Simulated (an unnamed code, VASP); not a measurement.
# Cross-check of SnPb3Se4 (Pb0.76Sn0.24Se, cubic rock salt) between VASP and the unnamed code, part 2 of 2

Aim: how closely do two programs agree when they are given the same cell, functional and k mesh? The cell is invented: As first built, before any earlier steps moved the atoms or strained the cell (in the runner's words): 1x1x1 conventional cells of the PbSe type (8 atoms: 4 Se, 1 Sn, 3 Pb); Pb/Sn share their sites, the best of 600 random draws by like-pair counts in two shells; start lattice by linear mixing of the end members' cells; atoms moved at random by 0.02 A. It may not be a known or stable phase. The cell is taken from a series of runs on this material, whose earlier steps may have relaxed, scaled, displaced or heated it; both programs get it as it stands.

VASP 6.6.1 and the unnamed code.

So far. Step 2 (VASP: single point, HSE06): The run ends at a pressure of 1.17 GPa, with forces up to 0.72 eV/Å.

## 3. The unnamed code: single point, HSE06

Level of this step: the unnamed code beside VASP: Kohn-Sham DFT, plane waves, HSE06 (unnamed code).

The unnamed code runs on its default PAW (the set named soft_2) files.

The same cell, functional, mesh and smearing now go to the unnamed code, which takes its cutoff from its data sets.

The input, input.yaml:

```yaml
crystal:
  lattice:
    - [6.19486, -0.01011, 0.01012]
    - [-0.01011, 6.19409, -0.01011]
    - [0.01012, -0.01011, 6.19411]
  atoms:
    - { symbol: Se, position: [0.51687, 0.99878, 0.0022] }
    - { symbol: Se, position: [0.50075, 0.49875, 0.50223] }
    # ... one line an atom, as in the record's system
kpoints:
  mp_grid: { grid: [2, 2, 2] }
hamiltonian:
  xc: hse06
scf:
  occupations: { method: fermi_dirac, width: 0.01 }
output:
  forces: true
  eigenvalues: true
```

The run is started by

```bash
$ dft run input.yaml --threads 32 --pin off --max-ram 92160MiB --backend cuda --events-out ev --progress --plain --runs-dir out --max-vram 78GiB
```

Numbers of over 12 decimals in the logs are rounded to 6 here.

Output:

```text
Engine: dft, aarch64-unknown-linux-gnu
Pseudopotentials: kind: paw
Pseudopotential: Se, paw, valence charge 16, recommended cutoff 420 eV (normal), Se.paw
Pseudopotential: Pb, paw, valence charge 14, recommended cutoff 420 eV (normal), Pb.paw
device memory: the entry about to start is reckoned to put 10.3 GiB on a device that reports 176.6 GiB free (of which the cap on the GPU budget leaves the run 78.0 GiB)
GPU FFT provider: cuFFT
GPU libraries: cuBLAS 13.8.1, cuFFT 12.4.0, cuSOLVER 12.3.2
GPU matrix products: emulated (plane waves: as basis.precision tells), large ones in fixed point in workspaces of 1.00 GiB
Crystal: 8 atoms, lattice volume = 237.676 Å³
Basis set: ecut = 420 eV, 4661 PW (Γ), exchange–correlation on 90×90×90 points (8 copies of the dense FFT grid, shifted against one another)
Bands: 72, of which v1, the nominal top of the filled ones, is band 60 counted from 1 (59 counted from 0)
k-points: 8
PAW frozen core: Se, regenerated for the run's functional, and the local potential with it (the file was generated under x = pbe(κ = 0.804, μ = 0.219515), c = pbe(β = 0.066725))
PAW frozen core: Sn, regenerated for the run's functional, and the local potential with it (the file was generated under x = pbe(κ = 0.804, μ = 0.219515), c = pbe(β = 0.066725))
PAW frozen core: Pb, regenerated for the run's functional, and the local potential with it (the file was generated under x = pbe(κ = 0.804, μ = 0.219515), c = pbe(β = 0.066725))
GPU buffer pool allocated for 91125 grid points (all kernels)
GPU transforms: local potential and band sums: pruned to the plane-wave sphere, on 45×45×45
iter 4 solved again at ethr=1.04e-6 eV; its pass at ethr=1.08e-5 eV (dr2=1.24e-3 eV) is discarded
device memory: the entry about to start is reckoned to put 11.1 GiB (of the 11.3 GiB reckoned in all, the device holds 0.2 GiB already) on a device that reports 176.4 GiB free (of which the cap on the GPU budget leaves the run 77.8 GiB)
GPU FFT provider: cuFFT
GPU libraries: cuBLAS 13.8.1, cuFFT 12.4.0, cuSOLVER 12.3.2
GPU matrix products: emulated (plane waves: as basis.precision tells), large ones in fixed point in workspaces of 1.00 GiB
GPU buffer pool allocated for 91125 grid points (all kernels)
GPU transforms: local potential and band sums: pruned to the plane-wave sphere, on 45×45×45
Exchange kernel: α = 0.2500, screened, ω = 0.2079 Å⁻¹, Wigner–Seitz truncation, v(0) = 988.8699 eV·Å³, q-mesh 2×2×2, nearest image of the exchange supercell L = 12.39 Å, pair-density grid 30×30×30, without the augmentation charges, whose exchange is taken in its separable form by FFT convolution over the k-point mesh (sized by the pseudopotential files, 45×45×45 at the most), smooth part of the exact exchange by density-matrix convolution in up to 2.83 GiB of GPU memory as planned if the GPU has room (build and FFT work areas not counted)
Frozen-core exchange: fock
  Residual-converged pass: ⟨swp⟩=3.1  Hψ=1421  notcnv=0  max |occ|·‖R‖ = 5.7e-6 eV (tolerance 6.7e-6 eV)  dr2=5.13e-8  dr2_onsite=2.95e-8  max |Δocc| = 5.0e-10
hybrid outer 1: dexx = +3.571e-2 eV, tail = 7.43e-2 eV
GPU FFT provider: cuFFT
GPU libraries: cuBLAS 13.8.1, cuFFT 12.4.0, cuSOLVER 12.3.2
GPU matrix products: emulated (plane waves: as basis.precision tells), large ones in fixed point in workspaces of 1.00 GiB
GPU buffer pool allocated for 91125 grid points (all kernels)
GPU transforms: local potential and band sums: pruned to the plane-wave sphere, on 45×45×45
Exchange kernel: α = 0.2500, screened, ω = 0.2079 Å⁻¹, Wigner–Seitz truncation, v(0) = 988.8699 eV·Å³, q-mesh 2×2×2, nearest image of the exchange supercell L = 12.39 Å, pair-density grid 30×30×30, without the augmentation charges, whose exchange is taken in its separable form by FFT convolution over the k-point mesh (sized by the pseudopotential files, 45×45×45 at the most), smooth part of the exact exchange by density-matrix convolution in up to 2.83 GiB of GPU memory as planned if the GPU has room (build and FFT work areas not counted)
Frozen-core exchange: fock
SCF 3 stopped early in 4 iterations: F = -63642.669981 eV  dr2 = 6.46e-5
  Residual-converged pass: ⟨swp⟩=5.0  Hψ=2127  notcnv=0  max |occ|·‖R‖ = 5.5e-6 eV (tolerance 6.7e-6 eV)  dr2=6.88e-5  dr2_onsite=2.09e-6  max |Δocc| = 6.5e-7
hybrid outer 2: dexx = +5.092e-3 eV, tail = 2.30e-3 eV, Δε = 1.00e-1 eV (about 1.09e-2 eV left of the loop's levels), ΔF = 3.24e-2 eV/Å (tail 2.26e-2)
GPU FFT provider: cuFFT
GPU libraries: cuBLAS 13.8.1, cuFFT 12.4.0, cuSOLVER 12.3.2
GPU matrix products: emulated (plane waves: as basis.precision tells), large ones in fixed point in workspaces of 1.00 GiB
GPU buffer pool allocated for 91125 grid points (all kernels)
GPU transforms: local potential and band sums: pruned to the plane-wave sphere, on 45×45×45
Exchange kernel: α = 0.2500, screened, ω = 0.2079 Å⁻¹, Wigner–Seitz truncation, v(0) = 988.8699 eV·Å³, q-mesh 2×2×2, nearest image of the exchange supercell L = 12.39 Å, pair-density grid 30×30×30, without the augmentation charges, whose exchange is taken in its separable form by FFT convolution over the k-point mesh (sized by the pseudopotential files, 45×45×45 at the most), smooth part of the exact exchange by density-matrix convolution in up to 2.83 GiB of GPU memory as planned if the GPU has room (build and FFT work areas not counted)
Frozen-core exchange: fock
Mixer restart at iter 6: flushing history
  Residual-converged pass: ⟨swp⟩=3.8  Hψ=1627  notcnv=0  max |occ|·‖R‖ = 2.6e-7 eV (tolerance 2.7e-7 eV)  dr2=1.39e-10  dr2_onsite=2.09e-11  max |Δocc| = 1.3e-14
hybrid outer 3: dexx = +4.503e-3 eV, tail = 4.56e-2 eV, Δε = 1.02e-1 eV (about 8.49e-3 eV left of the loop's levels), ΔF = 2.60e-2 eV/Å (tail 4.10e-1)
GPU FFT provider: cuFFT
GPU libraries: cuBLAS 13.8.1, cuFFT 12.4.0, cuSOLVER 12.3.2
GPU matrix products: emulated (plane waves: as basis.precision tells), large ones in fixed point in workspaces of 1.00 GiB
GPU buffer pool allocated for 91125 grid points (all kernels)
GPU transforms: local potential and band sums: pruned to the plane-wave sphere, on 45×45×45
Exchange kernel: α = 0.2500, screened, ω = 0.2079 Å⁻¹, Wigner–Seitz truncation, v(0) = 988.8699 eV·Å³, q-mesh 2×2×2, nearest image of the exchange supercell L = 12.39 Å, pair-density grid 30×30×30, without the augmentation charges, whose exchange is taken in its separable form by FFT convolution over the k-point mesh (sized by the pseudopotential files, 45×45×45 at the most), smooth part of the exact exchange by density-matrix convolution in up to 2.83 GiB of GPU memory as planned if the GPU has room (build and FFT work areas not counted)
Frozen-core exchange: fock
  Residual-converged pass: ⟨swp⟩=4.0  Hψ=1351  notcnv=0  max |occ|·‖R‖ = 2.6e-7 eV (tolerance 2.7e-7 eV)  dr2=5.66e-10  dr2_onsite=7.54e-11  max |Δocc| = 6.2e-15
hybrid outer 4: dexx = +1.054e-6 eV, tail = 2.63e-5 eV, Δε = 1.04e-3 eV (about 6.98e-5 eV left of the loop's levels), ΔF = 2.53e-3 eV/Å (tail 3.98e-2)
GPU FFT provider: cuFFT
GPU libraries: cuBLAS 13.8.1, cuFFT 12.4.0, cuSOLVER 12.3.2
GPU matrix products: emulated (plane waves: as basis.precision tells), large ones in fixed point in workspaces of 1.00 GiB
GPU buffer pool allocated for 91125 grid points (all kernels)
GPU transforms: local potential and band sums: pruned to the plane-wave sphere, on 45×45×45
Exchange kernel: α = 0.2500, screened, ω = 0.2079 Å⁻¹, Wigner–Seitz truncation, v(0) = 988.8699 eV·Å³, q-mesh 2×2×2, nearest image of the exchange supercell L = 12.39 Å, pair-density grid 30×30×30, without the augmentation charges, whose exchange is taken in its separable form by FFT convolution over the k-point mesh (sized by the pseudopotential files, 45×45×45 at the most), smooth part of the exact exchange by density-matrix convolution in up to 2.83 GiB of GPU memory as planned if the GPU has room (build and FFT work areas not counted)
Frozen-core exchange: fock
  Residual-converged pass: ⟨swp⟩=3.2  Hψ=1582  notcnv=0  max |occ|·‖R‖ = 2.7e-7 eV (tolerance 2.7e-7 eV)  dr2=2.03e-10  dr2_onsite=1.13e-11  max |Δocc| = 4.4e-16
hybrid outer 5: dexx = +9.970e-11 eV, tail = 4.83e-10 eV, Δε = 3.90e-5 eV (about 5.11e-5 eV left of the loop's levels), ΔF = 1.38e-4 eV/Å (tail 9.15e-5)
hybrid SCF converged: 5 outer / 35 inner (+12 warm-up), last move |dexx| = 9.97e-11 eV, tail = 4.83e-10 eV
Stability not checked: this state was not tested for a lower state beside it, because the functional holds exact exchange (a hybrid, or Hartree-Fock), whose exchange loop this test does not read (fock_operator; see scf.lower_state_search)
Free energy (F): -63642.678175 eV
Frozen-core exchange: fock
Internal energy: -63642.678147 eV  (E = F + TS)
E sigma→0 (E₀):  -63642.678161 eV
Entropy (-TS):   -0.000028 eV (-0.003 meV/atom)
Fermi energy:    8.736438 eV
--- Forces (eV/Å), atoms counted from 1 ---
  atom   1  Se     0.56361281    -0.02777153     0.02782686
  atom   2  Se     0.14540501    -0.14210013     0.14206704
  atom   3  Se     0.03373262    -0.02873512     0.55977202
  atom   4  Se     0.03406987    -0.55985605     0.02810311
  atom   5  Sn    -0.42673536     0.42188957    -0.42169899
  atom   6  Pb    -0.11893810     0.11058889    -0.11000561
  atom   7  Pb    -0.11539356     0.11609622    -0.11000661
  atom   8  Pb    -0.11575745     0.10989176    -0.11606176
  max |Σ_I F_I| component: 4.16e-6 eV/Å
--- Band table (eV; the first three rows and the last of 8) ---
```

Elapsed: 6.3 s, on 1 × NVIDIA GB200 (shared by up to 2 runs) with 32 threads of Arm Neoverse V2, shared host; peak memory 1.4 GiB.

## 4. Side by side

Known differences besides the potentials themselves: exact exchange at q = 0 is treated differently, which shows on coarse meshes; VASP keeps PBE cores, the unnamed code makes them for the functional; the data sets hold 120 valence electrons in the unnamed code (on its default PAW (the set named soft_2) files) and 80 in VASP; the cutoff is 420 eV in the unnamed code and 400 eV in VASP; VASP takes a coarser grid for exact exchange (PRECFOCK = Fast). Total energies have different zeros and are not compared.

The two programs side by side:

| quantity | unnamed code | VASP | difference |
| --- | --- | --- | --- |
| gap on the k mesh (eV) | 0.146 | 0.148 | -0.002 |

A gap on the mesh is an upper bound, since the band edges may lie between its points; neither run holds spin-orbit coupling, which can move the band edges of a compound of Pb.

## 5. What came out

* difference in gap on the k mesh (single point, HSE06): -0.0020 eV

**Reading.** The difference in gap on the k mesh is -0.0020 eV (single point, HSE06), within the 0.08 eV picked in this series as the mark of a large difference. The data sets hold unlike numbers of valence electrons (120 in the unnamed code and 80 in VASP), so part of the differences may come from the potentials. How closely two codes agree says nothing of how well the functional describes the real material.

[Lines on the potential files, build, host, timing and source positions are cut from VASP's logs without a mark.]

[Logs are printed without paths, hosts, clocks, repeated set-up lines and the standing remarks that a program may print on its own settings, such as how far it seeks lower states.]

[Hosts, paths, dates, database ids (printed as entryN), source tags and the programs' standing remarks are cut or masked in the printed files.]

[VASP runs that did not converge can be left out without a line of their own.]
